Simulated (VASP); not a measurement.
# TiPd (Pm-3m) in VASP: further runs

Aim: see how the results for TiPd move with the level of theory and the settings. Levels: PBE, r2SCAN. Tasks: single point, relaxation of cell and atoms.

Everything below comes from runs of VASP 6.6.1. Logs are shortened: lines on timing, memory, paths and dates and some standing lists are left out, and cuts for length are marked.

### Step 1. Starting point

It takes space group Pm-3m (No. 221, cubic). The conventional cell has a = 3.180 Å, b = 3.180 Å, c = 3.180 Å, α = 90.00°, β = 90.00°, γ = 90.00°. Ti (site symmetry m-3m) has 8 Pd at 2.75 Å as nearest neighbours. Pd (site symmetry m-3m) is surrounded by 8 Ti at 2.75 Å.

### Step 2. Single point, PBE

INCAR reads:

```
ALGO = Normal
EDIFF = 1E-6
ENCUT = 520
GGA = PE
ISIF = 2
ISMEAR = 0
LASPH = True
LCHARG = True
LELF = True
LREAL = False
LVHAR = True
LWAVE = False
NBANDS = 18
NELM = 100
PREC = Accurate
SIGMA = 0.1
```

KPOINTS reads:

```
k-points
0
Gamma
  6 6 6
```

POSCAR reads:

```
TiPd
1.0
    3.1800000000      0.0000000000      0.0000000000
    0.0000000000      3.1800000000      0.0000000000
    0.0000000000      0.0000000000      3.1800000000
Ti Pd
1 1
Direct
    0.5000000000      0.5000000000      0.5000000000
    0.0000000000      0.0000000000      0.0000000000
```

Potentials or basis: VASP PAW PBE potentials, release 64 (Ti_sv, Pd).

Run with:

```
cat potpaw_PBE.64/Ti_sv/POTCAR potpaw_PBE.64/Pd/POTCAR > POTCAR
mpirun -np 1 vasp_std > vasp.out
```

OUTCAR:

```text
EDIFF = 1E-6
   ENCUT = 520
   GGA = PE
   ISIF = 2
   ISMEAR = 0
   LASPH = True
   LREAL = False
   NELM = 100
   PREC = Accurate

 ion  position               nearest neighbor table
   1  0.500  0.500  0.500-   2 2.75   2 2.75   2 2.75   2 2.75   2 2.75   2 2.75   2 2.75   2 2.75

   2  0.000  0.000  0.000-   1 2.75   1 2.75   1 2.75   1 2.75   1 2.75   1 2.75   1 2.75   1 2.75

  LATTYP: Found a simple cubic cell.
 ALAT       =     3.1800000000

  Lattice vectors:

 A1 = (   3.1800000000,   0.0000000000,   0.0000000000)
 A2 = (   0.0000000000,   3.1800000000,   0.0000000000)
 A3 = (   0.0000000000,   0.0000000000,   3.1800000000)

Analysis of symmetry for initial positions (statically):
=====================================================================
 Subroutine PRICEL returns:
 Original cell was already a primitive cell.

 Routine SETGRP: Setting up the symmetry group for a
 simple cubic supercell.

 Subroutine GETGRP returns: Found 48 space group operations
 (whereof 48 operations were pure point group operations)
 out of a pool of 48 trial point group operations.

The static configuration has the point symmetry O_h .

Analysis of symmetry for dynamics (positions and initial velocities):
=====================================================================
 Subroutine PRICEL returns:
 Original cell was already a primitive cell.

 Routine SETGRP: Setting up the symmetry group for a
 simple cubic supercell.

 Subroutine GETGRP returns: Found 48 space group operations
 (whereof 48 operations were pure point group operations)
 out of a pool of 48 trial point group operations.

The dynamic configuration has the point symmetry O_h .

 Subroutine INISYM returns: Found 48 space group operations
 (whereof 48 operations are pure point group operations),
 and found     1 'primitive' translations

----------------------------------------------------------------------------------------

                                     Primitive cell

  volume of cell :      32.1574

  direct lattice vectors                    reciprocal lattice vectors
     3.180000000  0.000000000  0.000000000     0.314465409  0.000000000  0.000000000
     0.000000000  3.180000000  0.000000000     0.000000000  0.314465409  0.000000000
     0.000000000  0.000000000  3.180000000     0.000000000  0.000000000  0.314465409

  length of vectors
     3.180000000  3.180000000  3.180000000     0.314465409  0.314465409  0.314465409

  position of ions in fractional coordinates (direct lattice)
     0.500000000  0.500000000  0.500000000
     0.000000000  0.000000000  0.000000000

  ion indices of the primitive-cell ions
   primitive index   ion index
                 1           1
                 2           2

----------------------------------------------------------------------------------------

 KPOINTS: k-points

Automatic generation of k-mesh.
 Grid dimensions read from file:
 generate k-points for:    6    6    6

 Generating k-lattice:

  Cartesian coordinates                     Fractional coordinates (reciprocal lattice)
     0.052410901  0.000000000  0.000000000     0.166666667  0.000000000  0.000000000
     0.000000000  0.052410901  0.000000000     0.000000000  0.166666667  0.000000000
     0.000000000  0.000000000  0.052410901     0.000000000  0.000000000  0.166666667

  Length of vectors
     0.052410901  0.052410901  0.052410901

  Shift w.r.t. Gamma in fractional coordinates (k-lattice)
     0.000000000  0.000000000  0.000000000

 Subroutine IBZKPT returns following result:
 ===========================================

 Found     20 irreducible k-points:

 Following reciprocal coordinates:
            Coordinates               Weight
  0.000000  0.000000  0.000000      1.000000
  0.166667  0.000000  0.000000      6.000000
  0.333333  0.000000  0.000000      6.000000
  0.500000  0.000000  0.000000      3.000000
  0.166667  0.166667  0.000000     12.000000
  0.333333  0.166667  0.000000     24.000000
[... 12 lines left out ...]
  0.500000  0.500000  0.333333      6.000000
  0.500000  0.500000  0.500000      1.000000
   k-points           NKPTS =     20   k-points in BZ     NKDIM =     20   number of bands    NBANDS=     18
   number of dos      NEDOS =    301   number of ions     NIONS =      2
   total plane-waves  NPLWV =  13824
   dimension x,y,z NGX =    24 NGY =   24 NGZ =   24
   dimension x,y,z NGXF=    48 NGYF=   48 NGZF=   48
   ions per type =               1   1
   NGX,Y,Z   is equivalent  to a cutoff of  12.55, 12.55, 12.55 a.u.
   NGXF,Y,Z  is equivalent  to a cutoff of  25.09, 25.09, 25.09 a.u.
 SYSTEM =  unknown system
   PREC   = accura    normal or accurate (medium, high low for compatibility)
   ISTART =      0    job   : 0-new  1-cont  2-samecut
   ICHARG =      2    charge: 1-file 2-atom 10-const
   ISPIN  =      1    spin polarized calculation?
   LNONCOLLINEAR =      F non collinear calculations
   LSORBIT =      F    spin-orbit coupling
   LASPH  =      T    aspherical Exc in radial PAW
   ENCUT  =  520.0 eV  38.22 Ry    6.18 a.u.   5.91  5.91  5.91*2*pi/ulx,y,z
   NELM   =    100;   NELMIN=  2; NELMDL= -5     # of ELM steps
   EDIFF  = 0.1E-05   stopping-criterion for ELM
   LREAL  =      F    real-space projection
   EDIFFG = 0.1E-04   stopping-criterion for IOM
   NSW    =      0    number of steps for IOM
   IBRION =     -1    ionic relax: 0-MD 1-quasi-New 2-CG
   NFREE  =      0    steps in history (QN), initial steepest desc. (CG)
   ISIF   =      2    stress and relaxation
   ISYM   =      2    0-nonsym 1-usesym 2-fastsym
   POTIM  = 0.5000    time-step for ionic-motion
   TEBEG  =    0.0;   TEEND  =   0.0 temperature during run
   PSTRESS=    0.0 pullay stress
   NELECT =      22.0000    total number of electrons
   NUPDOWN=      -1.0000    fix difference up-down
   EMIN   =  10.00;   EMAX   =-10.00  energy-range for DOS
   EFERMI =   0.00;   METHOD = LEGACY
   ISMEAR =     0;   SIGMA  =   0.10  broadening in eV -4-tet -1-fermi 0-gaus
   EFERMI_NEDOS =   21; number of points for ismear=-14 and -15
   IALGO  =     38    algorithm
   IMIX   =      4    mixing-type and parameters
     AMIX     =   0.40;   BMIX     =  1.00
     AMIX_MAG =   1.60;   BMIX_MAG =  1.00
  volume/ion in A,a.u.               =      16.08       108.50
  Fermi-wavevector in a.u.,A,eV,Ry     =   1.442520  2.725968 28.311885  2.080865
  Thomas-Fermi vector in A             =   2.561031
   LORBIT       =      0    0 simple, 1 ext, 2 COOP (PROOUT), +10 PAW based schemes
   GGA     = PE    functional components
   LHFCALC =     F    Hartree Fock is set to
   AEXX    =    0.0000 exact exchange contribution
   IVDW    =     0    specifies the selected vdW correction
   LEPSILON=     F    determine dielectric tensor
   LRPA    =     F    only Hartree local field effects (RPA)
 non-spin polarized calculation
 Gauss-broadening in eV      SIGMA  =   0.10
  energy-cutoff  :      520.00
  volume of cell :       32.16
 maximum number of plane-waves:       912
 NGX is ok and might be reduce to    24
   NGX = 11   NGY = 11   NGZ = 11

 number of electron      21.9999991 magnetization

 Free energy of the ion-electron system (eV)
  ---------------------------------------------------
  ext. energy  EPLUGINS =         0.00000000
  ---------------------------------------------------
  free energy    TOTEN  =       -13.98571792 eV

  energy without entropy =      -13.96292713  energy(sigma->0) =      -13.97432253

 E-fermi :   9.7190     XC(G=0): -12.2790

 val. band max:        9.7136604405   @ k =   0.3333   0.3333   0.1667
 cond. band min:       9.7448457304   @ k =   0.5000   0.1667   0.1667
 fundamental gap:      0.0311852898
 Fermi energy:         9.7189723932

 k-point     1 :       0.0000    0.0000    0.0000
  band No.  band energies     occupation
      1     -47.8604      2.00000
      2     -24.0139      2.00000
      3     -24.0139      2.00000
      4     -24.0139      2.00000
      5       2.3607      2.00000
      6       4.5478      2.00000
[... 10 lines left out ...]
     17      17.6104      0.00000
     18      17.6104      0.00000

 k-point     2 :       0.1667    0.0000    0.0000
  band No.  band energies     occupation
      1     -47.8567      2.00000
      2     -24.0539      2.00000
      3     -24.0116      2.00000
      4     -24.0116      2.00000
      5       2.8499      2.00000
      6       4.7252      2.00000
[... 10 lines left out ...]
     17      18.7883      0.00000
     18      18.7883      0.00000

 k-point     3 :       0.3333    0.0000    0.0000
  band No.  band energies     occupation
      1     -47.8495      2.00000
      2     -24.1332      2.00000
      3     -24.0072      2.00000
      4     -24.0072      2.00000
      5       4.0663      2.00000
      6       5.1479      2.00000
[... 10 lines left out ...]
     17      21.4311      0.00000
     18      21.4311      0.00000

 k-point     4 :       0.5000    0.0000    0.0000
  band No.  band energies     occupation
      1     -47.8458      2.00000
      2     -24.1725      2.00000
      3     -24.0049      2.00000
      4     -24.0049      2.00000
      5       4.8161      2.00000
      6       5.4138      2.00000
[... 291 lines left out ...]
      4     -24.1030      2.00000
      5       5.0522      2.00000
      6       5.4104      2.00000
[... 10 lines left out ...]
     17      17.8176      0.00000
     18      18.8965      0.00000

 k-point    19 :       0.5000    0.5000    0.3333
  band No.  band energies     occupation
      1     -47.8235      2.00000
      2     -24.1406      2.00000
      3     -24.1406      2.00000
      4     -24.1016      2.00000
      5       5.0519      2.00000
      6       5.3837      2.00000
[... 10 lines left out ...]
     17      16.4784      0.00000
     18      17.5274      0.00000

 k-point    20 :       0.5000    0.5000    0.5000
  band No.  band energies     occupation
      1     -47.8202      2.00000
      2     -24.1385      2.00000
      3     -24.1385      2.00000
      4     -24.1385      2.00000
      5       5.2831      2.00000
      6       5.2831      2.00000
[... 10 lines left out ...]
     17      17.8095      0.00000
     18      17.8095      0.00000

------------------------ aborting loop because EDIFF is reached ----------------------------------------

  FORCE on cell =-STRESS in cart. coord.  units (eV):
  Direction    XX          YY          ZZ          XY          YZ          ZX
  --------------------------------------------------------------------------------------
  -------------------------------------------------------------------------------------
  Total       -0.2022671     -0.2022671     -0.2022671     -0.0000000      0.0000000     -0.0000000
  in kB      -10.0775400    -10.0775400    -10.0775400     -0.0000000      0.0000000     -0.0000000
  external PRESSURE =     -10.0775400 kB  Pullay stress =       0.0000000 kB

 VOLUME and BASIS-vectors are now :
 -----------------------------------------------------------------------------
  energy-cutoff  :      520.00
  volume of cell :       32.16
      direct lattice vectors                 reciprocal lattice vectors
     3.180000000  0.000000000  0.000000000     0.314465409  0.000000000  0.000000000
     0.000000000  3.180000000  0.000000000     0.000000000  0.314465409  0.000000000
     0.000000000  0.000000000  3.180000000     0.000000000  0.000000000  0.314465409

 POSITION                                       TOTAL-FORCE (eV/Angst)
 -----------------------------------------------------------------------------------
      1.59000      1.59000      1.59000         0.000000      0.000000      0.000000
      0.00000      0.00000      0.00000         0.000000      0.000000      0.000000
 -----------------------------------------------------------------------------------
    total drift:                                0.000000      0.000000     -0.000000

  FREE ENERGIE OF THE ION-ELECTRON SYSTEM (eV)
  ---------------------------------------------------
  free  energy   TOTEN  =       -13.9857179242 eV

  energy  without entropy=      -13.9629271293  energy(sigma->0) =      -13.97432253
```

It took 7 s on 1 thread of Intel Xeon 6975P-C (Granite Rapids), shared host; peak memory 0.14 GiB.

What came out:

| Property | Result |
| --- | --- |
| Free energy | -13.9857 eV |
| Pressure | -1.0 GPa |
| Band gap on the k mesh | none (metal or under the smearing width) |

Levels at points of the mesh, in eV from the Fermi level:
```
           k point  band 9  band 10  band 11  band 12  band 13  band 14
(0.00, 0.00, 0.00)   -3.10    -3.10     0.39     0.39     2.05     2.05
(0.50, 0.00, 0.00)   -3.40    -2.72    -0.89    -0.65     0.32     0.32
(0.50, 0.50, 0.00)   -2.04    -0.80     0.41     0.41     0.81     2.08
(0.50, 0.50, 0.50)   -1.99    -1.72    -1.72    -1.72     2.26     2.26
```

### Step 3. Single point, r2SCAN

POSCAR reads:

```
TiPd
1.0
    3.1757670142      0.0000000000      0.0000000000
    0.0000000000      3.1757670142      0.0000000000
    0.0000000000      0.0000000000      3.1757670142
Ti Pd
1 1
Direct
    0.5000000000      0.5000000000      0.5000000000
    0.0000000000      0.0000000000      0.0000000000
```

INCAR.step1 reads:

```
PREC = Accurate
ENCUT = 520
ISMEAR = 0
SIGMA = 0.1
LREAL = F
LASPH = T
NELM = 100
NBANDS = 18
GGA = PE
ALGO = Normal
EDIFF = 1E-4
LWAVE = T
LCHARG = F
```

INCAR.step2 reads:

```
PREC = Accurate
ENCUT = 520
EDIFF = 1E-6
ISMEAR = 0
SIGMA = 0.1
LREAL = F
LASPH = T
NELM = 100
ALGO = Normal
ISIF = 2
LWAVE = F
LCHARG = F
METAGGA = R2SCAN
LMIXTAU = T
NBANDS = 18
ISTART = 1
```

KPOINTS reads:

```
Automatic mesh
0
Gamma
  14 14 14
```

Potentials or basis: VASP PAW PBE potentials, release 64 (Ti_sv, Pd).

Run with:

```
cat potpaw_PBE.64/Ti_sv/POTCAR potpaw_PBE.64/Pd/POTCAR > POTCAR
cp INCAR.step1 INCAR
mpirun -np 1 vasp_std > vasp.out
cp INCAR.step2 INCAR
mpirun -np 1 vasp_std > vasp.out
```

Wall time 94 s (1 thread of Intel Xeon Platinum 8488C (Sapphire Rapids), shared host); peak memory 0.2 GiB.

It converged, with:

* Free energy: -36.8434 eV
* Pressure: -2.5 GPa
* Band gap on the k mesh: none (metal or under the smearing width)

Levels at points of the mesh, in eV from the Fermi level:
| k point | band 7 | band 8 | band 9 | band 10 | band 11 | band 12 | band 13 | band 14 | band 15 | band 16 |
| --- | --- | --- | --- | --- | --- | --- | --- | --- | --- | --- |
| (0.00, 0.00, 0.00) | -5.42 | -3.20 | -3.20 | -3.20 | 0.51 | 0.51 | 2.17 | 2.17 | 2.17 | 8.30 |
| (0.50, 0.00, 0.00) | -3.69 | -3.54 | -3.54 | -2.81 | -0.83 | -0.66 | 0.37 | 0.37 | 1.57 | 3.04 |
| (0.50, 0.50, 0.00) | -4.18 | -4.18 | -2.08 | -0.79 | 0.33 | 0.33 | 0.95 | 2.19 | 2.19 | 2.40 |
| (0.50, 0.50, 0.50) | -4.66 | -2.04 | -2.04 | -1.81 | -1.81 | -1.81 | 2.46 | 2.46 | 7.16 | 8.49 |

Caveat: the PAW data sets were made with another functional, which shifts forces and pressure a little.

### Step 4. Single point, PBE

This run uses another cell than the first one, of 16.01 Å³/atom, 0.996 times its volume.

INCAR reads:

```
SYSTEM = TiPd
PREC = Accurate
ENCUT = 520
EDIFF = 1E-7
ISMEAR = 0
SIGMA = 0.1
LREAL = .False.
LASPH = .True.
NELM = 100
ALGO = Fast
ISIF = 2
LWAVE = .False.
LCHARG = .False.
GGA = PE
NBANDS = 18
```

KPOINTS reads:

```
regular mesh
0
Gamma
  14 14 14
  0 0 0
```

POSCAR is that of step 3.

Run with:

```
cat potpaw_PBE.64/Ti_sv/POTCAR potpaw_PBE.64/Pd/POTCAR > POTCAR
mpirun -np 1 vasp_std > vasp.out
```

Run time: 42 s. Hardware: 1 thread of Intel Xeon 6975P-C (Granite Rapids), shared host; peak memory 0.19 GiB.

It converged, with:

```
Free energy            : -13.9840 eV
Pressure               : -0.1 GPa
Band gap on the k mesh : none (metal or under the smearing width)
```

Levels at points of the mesh, in eV from the Fermi level:
```tsv
k point	band 9	band 10	band 11	band 12	band 13	band 14
(0.00, 0.00, 0.00)	-3.03	-3.03	0.43	0.43	2.10	2.10
(0.50, 0.00, 0.00)	-3.33	-2.64	-0.86	-0.57	0.36	0.36
(0.50, 0.50, 0.00)	-1.95	-0.74	0.48	0.48	0.86	2.13
(0.50, 0.50, 0.50)	-1.91	-1.68	-1.68	-1.68	2.30	2.30
```

[end of part 1 of 2]
